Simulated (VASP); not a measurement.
# LuVO4 (I4_1/amd) in VASP: single point with r2SCAN

Aim: the single point of LuVO4 with r2SCAN.

Program: VASP 6.6.1. These are calculated values, not measurements. Logs are shortened: lines on timing, memory, paths and dates and some standing lists are left out, and cuts for length are marked.

### 1 The cell of the first run

Symmetry: I4_1/amd, No. 141, tetragonal system. The conventional cell has a = 6.755 Å, b = 6.755 Å, c = 6.044 Å, α = 90.00°, β = 90.00°, γ = 90.00°. Lu (site symmetry -4m2) has 8 O at 2.14 to 2.34 Å within 2.8 Å. Within 2.2 Å of V (site symmetry -4m2) lie 4 O at 1.68 Å. O (site symmetry m) has 1 V at 1.68 Å and 1 Lu at 2.14 Å within 2.2 Å.

### 2 Single point, r2SCAN

The input, POSCAR:

```
LuVO4
1.0
   -3.3773634647      3.3773634647      3.0219245415
    3.3773634647     -3.3773634647      3.0219245415
    3.3773634647      3.3773634647     -3.0219245415
Lu V O
2 2 8
Direct
    0.8750000000      0.1250000000      0.7500000000
    0.1250000000      0.8750000000      0.2500000000
    0.6250000000      0.3750000000      0.2500000000
    0.3750000000      0.6250000000      0.7500000000
    0.6380471523      0.1975095952      0.4405375571
    0.1975095952      0.2569720381      0.5594624429
    0.2569720381      0.1975095952      0.0594624429
    0.1975095952      0.6380471523      0.9405375571
    0.3619528477      0.8024904048      0.5594624429
    0.8024904048      0.3619528477      0.0594624429
    0.7430279619      0.8024904048      0.9405375571
    0.8024904048      0.7430279619      0.4405375571
```

The input, INCAR.step1:

```
PREC = Accurate ; ENCUT = 520
ISMEAR = 1 ; SIGMA = 0.1026
LREAL = False ; LASPH = True
NELM = 100 ; NBANDS = 74
GGA = PE ; ALGO = Normal
EDIFF = 1E-4 ; LWAVE = True
LCHARG = False
```

The input, INCAR.step2:

```
PREC = Accurate ; ENCUT = 520
EDIFF = 1E-6 ; ISMEAR = 1
SIGMA = 0.1026 ; LREAL = False
LASPH = True ; NELM = 100
ALGO = Normal ; ISIF = 2
LWAVE = False ; LCHARG = False
METAGGA = R2SCAN ; LMIXTAU = True
NBANDS = 74 ; ISTART = 1
```

The input, KPOINTS:

```
Automatic mesh
0
Gamma
  5 5 5
```

Potentials or basis: VASP PAW PBE potentials, release 64 (Lu, V_sv, O).

Launch:

```bash
> cat potpaw_PBE.64/Lu/POTCAR potpaw_PBE.64/V_sv/POTCAR potpaw_PBE.64/O/POTCAR > POTCAR
> cp INCAR.step1 INCAR
> mpirun -np 1 vasp_std > vasp.out
> cp INCAR.step2 INCAR
> mpirun -np 1 vasp_std > vasp.out
```

OUTCAR:

```text
PREC = Accurate
   ENCUT = 520
   EDIFF = 1E-6
   ISMEAR = 1
   LREAL = False
   LASPH = True
   NELM = 100
   ISIF = 2
   METAGGA = R2SCAN
   ISTART = 1

 ion  position               nearest neighbor table
   1  0.875  0.125  0.750-   7 2.14  12 2.14  10 2.14   5 2.14   8 2.34   9 2.34   6 2.34  11 2.34
                             4 3.02   4 3.02   2 3.70   2 3.70   2 3.70   2 3.70
   2  0.125  0.875  0.250-   6 2.14  11 2.14   9 2.14   8 2.14   5 2.34  10 2.34  12 2.34   7 2.34
                             3 3.02   3 3.02   1 3.70   1 3.70   1 3.70   1 3.70
   3  0.625  0.375  0.250-   5 1.68  10 1.68   7 1.68  12 1.68   2 3.02   2 3.02
   4  0.375  0.625  0.750-   8 1.68   9 1.68   6 1.68  11 1.68   1 3.02   1 3.02
   5  0.638  0.198  0.441-   3 1.68   1 2.14   2 2.34
   6  0.198  0.257  0.559-   4 1.68   2 2.14   1 2.34
   7  0.257  0.198  0.059-   3 1.68   1 2.14   2 2.34
   8  0.198  0.638  0.941-   4 1.68   2 2.14   1 2.34
   9  0.362  0.802  0.559-   4 1.68   2 2.14   1 2.34
  10  0.802  0.362  0.059-   3 1.68   1 2.14   2 2.34
  11  0.743  0.802  0.941-   4 1.68   2 2.14   1 2.34
  12  0.802  0.743  0.441-   3 1.68   1 2.14   2 2.34

  LATTYP: Found a body centered tetragonal cell.
 ALAT       =     6.7547269294
 C/A-ratio  =     0.8947584627

  Lattice vectors:

 A1 = (  -3.3773634647,   3.3773634647,   3.0219245415)
 A2 = (   3.3773634647,  -3.3773634647,   3.0219245415)
 A3 = (   3.3773634647,   3.3773634647,  -3.0219245415)

Analysis of symmetry for initial positions (statically):
=====================================================================
 Subroutine PRICEL returns:
 Original cell was already a primitive cell.

 Routine SETGRP: Setting up the symmetry group for a
 body centered tetragonal supercell.

 Subroutine GETGRP returns: Found 16 space group operations
 (whereof  4 operations were pure point group operations)
 out of a pool of 16 trial point group operations.

The static configuration has the point symmetry C_2h.
 The point group associated with its full space group is D_4h.

Analysis of symmetry for dynamics (positions and initial velocities):
=====================================================================
 Subroutine PRICEL returns:
 Original cell was already a primitive cell.

 Routine SETGRP: Setting up the symmetry group for a
 body centered tetragonal supercell.

 Subroutine GETGRP returns: Found 16 space group operations
[... 127 lines left out ...]
   PSTRESS=    0.0 pullay stress
   NELECT =     124.0000    total number of electrons
   NUPDOWN=      -1.0000    fix difference up-down
   EMIN   =  10.00;   EMAX   =-10.00  energy-range for DOS
   EFERMI =   0.00;   METHOD = LEGACY
   ISMEAR =     1;   SIGMA  =   0.10  broadening in eV -4-tet -1-fermi 0-gaus
   EFERMI_NEDOS =   21; number of points for ismear=-14 and -15
   IALGO  =     38    algorithm
   IMIX   =      4    mixing-type and parameters
     AMIX     =   0.40;   BMIX     =  1.00
     AMIX_MAG =   1.60;   BMIX_MAG =  1.00
  volume/ion in A,a.u.               =      11.49        77.54
  Fermi-wavevector in a.u.,A,eV,Ry     =   1.580213  2.986170 33.974747  2.497073
  Thomas-Fermi vector in A             =   2.680475
   LORBIT       =      0    0 simple, 1 ext, 2 COOP (PROOUT), +10 PAW based schemes
   METAGGA = R2SCAN    functional components
   LHFCALC =     F    Hartree Fock is set to
   AEXX    =    0.0000 exact exchange contribution
   IVDW    =     0    specifies the selected vdW correction
   LEPSILON=     F    determine dielectric tensor
   LRPA    =     F    only Hartree local field effects (RPA)
 non-spin polarized calculation
 Methfessel and Paxton  Order N= 1 SIGMA  =   0.10
  energy-cutoff  :      520.00
  volume of cell :      137.88
 maximum number of plane-waves:      3763
 NGX is ok and might be reduce to    42
   NGX = 21   NGY = 21   NGZ = 21

 number of electron     123.9999994 magnetization

 Free energy of the ion-electron system (eV)
  ---------------------------------------------------
  ext. energy  EPLUGINS =         0.00000000
  ---------------------------------------------------
  free energy    TOTEN  =      -190.15257340 eV

  energy without entropy =     -190.16506266  energy(sigma->0) =     -190.15673649

 E-fermi :   1.5537     XC(G=0): -12.1075

 val. band max:        1.5253115774   @ k =  -0.2000  -0.2000   0.2000
 cond. band min:       4.9148553168   @ k =   0.0000   0.0000   0.0000
 fundamental gap:      3.3895437394
 Fermi energy:         1.5537070559

 k-point     1 :       0.0000    0.0000    0.0000
  band No.  band energies     occupation
      1     -64.4375      2.00000
      2     -64.4362      2.00000
      3     -52.3245      2.00000
      4     -52.3123      2.00000
      5     -37.5073      2.00000
      6     -37.5064      2.00000
[... 1375 lines left out ...]
     73      10.3351      0.00000
     74      10.7694      0.00000

------------------------ aborting loop because EDIFF is reached ----------------------------------------

  FORCE on cell =-STRESS in cart. coord.  units (eV):
  Direction    XX          YY          ZZ          XY          YZ          ZX
  --------------------------------------------------------------------------------------
  -------------------------------------------------------------------------------------
  Total       19.0737014     19.0737014     19.2591293      0.0000000      0.0000000     -0.0000000
  in kB      221.6390871    221.6390871    223.7937854      0.0000000      0.0000000     -0.0000000
  external PRESSURE =     222.3573199 kB  Pullay stress =       0.0000000 kB

 VOLUME and BASIS-vectors are now :
 -----------------------------------------------------------------------------
  energy-cutoff  :      520.00
  volume of cell :      137.88
      direct lattice vectors                 reciprocal lattice vectors
    -3.377363465  3.377363465  3.021924541     0.000000000  0.148044475  0.165457474
     3.377363465 -3.377363465  3.021924541     0.148044475  0.000000000  0.165457474
     3.377363465  3.377363465 -3.021924541     0.148044475  0.148044475  0.000000000

 POSITION                                       TOTAL-FORCE (eV/Angst)
 -----------------------------------------------------------------------------------
      0.00000      5.06605      0.75548        -0.000000     -0.000000     -0.000000
      3.37736     -1.68868      2.26644        -0.000000     -0.000000     -0.000000
      0.00000      1.68868      2.26644        -0.000000     -0.000000     -0.000000
      3.37736      1.68868      0.75548        -0.000000     -0.000000     -0.000000
      0.00000      2.97571      1.19372        -0.000000      0.104465     -0.094793
      2.09033      1.68868     -0.31724        -0.104465     -0.000000     -0.094793
      0.00000      0.40165      1.19372        -0.000000     -0.104465     -0.094793
      4.66439      1.68868     -0.31724         0.104465     -0.000000     -0.094793
      3.37736      0.40165      1.82821        -0.000000     -0.104465      0.094793
     -1.28703      1.68868      3.33917        -0.104465     -0.000000      0.094793
      3.37736      2.97571      1.82821         0.000000      0.104465      0.094793
      1.28703      1.68868      3.33917         0.104465      0.000000      0.094793
 -----------------------------------------------------------------------------------
    total drift:                               -0.000000     -0.000000     -0.000000

  FREE ENERGIE OF THE ION-ELECTRON SYSTEM (eV)
  ---------------------------------------------------
  free  energy   TOTEN  =      -190.1525734045 eV

  energy  without entropy=     -190.1650626577  energy(sigma->0) =     -190.15673649
```

OSZICAR.step1:

```text
N       E                     dE             d eps       ncg     rms          rms(c)
DAV:   1     0.164528974334E+04    0.16453E+04   -0.57353E+04  4380   0.501E+03
DAV:   2     0.248204773903E+03   -0.13971E+04   -0.13141E+04  3496   0.999E+02
DAV:   3    -0.897895292467E+02   -0.33799E+03   -0.32276E+03  3074   0.284E+02
DAV:   4    -0.125560476519E+03   -0.35771E+02   -0.35535E+02  3254   0.880E+01
DAV:   5    -0.127818069590E+03   -0.22576E+01   -0.22533E+01  4616   0.197E+01    0.833E+01
DAV:   6    -0.109032680174E+03    0.18785E+02   -0.15140E+02  3834   0.904E+01    0.354E+01
DAV:   7    -0.105638886611E+03    0.33938E+01   -0.11718E+02  3580   0.910E+01    0.413E+01
DAV:   8    -0.102767304003E+03    0.28716E+01   -0.15307E+01  3740   0.503E+01    0.205E+01
DAV:   9    -0.101073435052E+03    0.16939E+01   -0.32926E+00  3644   0.221E+01    0.216E+00
DAV:  10    -0.101100693624E+03   -0.27259E-01   -0.62611E-01  3542   0.842E+00    0.252E+00
DAV:  11    -0.101100484957E+03    0.20867E-03   -0.13060E-01  3456   0.223E+00    0.833E-01
DAV:  12    -0.101100005737E+03    0.47922E-03   -0.18487E-02  4006   0.210E+00    0.429E-01
DAV:  13    -0.101100100668E+03   -0.94931E-04   -0.21961E-03  3976   0.350E-01    0.250E-01
DAV:  14    -0.101100137485E+03   -0.36818E-04   -0.17872E-04  2256   0.206E-01
   1 F= -.10110014E+03 E0= -.10110399E+03  d E =0.115446E-01
```

It took 25 min on 1 thread of AMD EPYC 7R43 (Zen 3), shared host; peak memory 0.33 GiB.

Results:

```yaml
Free_energy: -190.1526 eV
Pressure: 22.2 GPa
Largest_force: 0.141 eV/Å
Band_gap_on_the_k_mesh: 3.39 eV, indirect (least direct gap 3.41 eV)
```

Forces in eV/Å, atoms in the order of the input:
```
Lu   0.000  0.000  0.000
Lu   0.000  0.000  0.000
V    0.000  0.000  0.000
V    0.000  0.000  0.000
O    0.000  0.104 -0.095
O   -0.104  0.000 -0.095
O    0.000 -0.104 -0.095
O    0.104  0.000 -0.095
O    0.000 -0.104  0.095
O   -0.104  0.000  0.095
O    0.000  0.104  0.095
O    0.104  0.000  0.095
```

Caveat: the PAW data sets were made with another functional, which shifts forces and pressure a little; spin-orbit coupling is left out, which moves the levels of the heavy elements. r2SCAN opens gaps a little over a GGA but as a rule still falls short of measured ones.
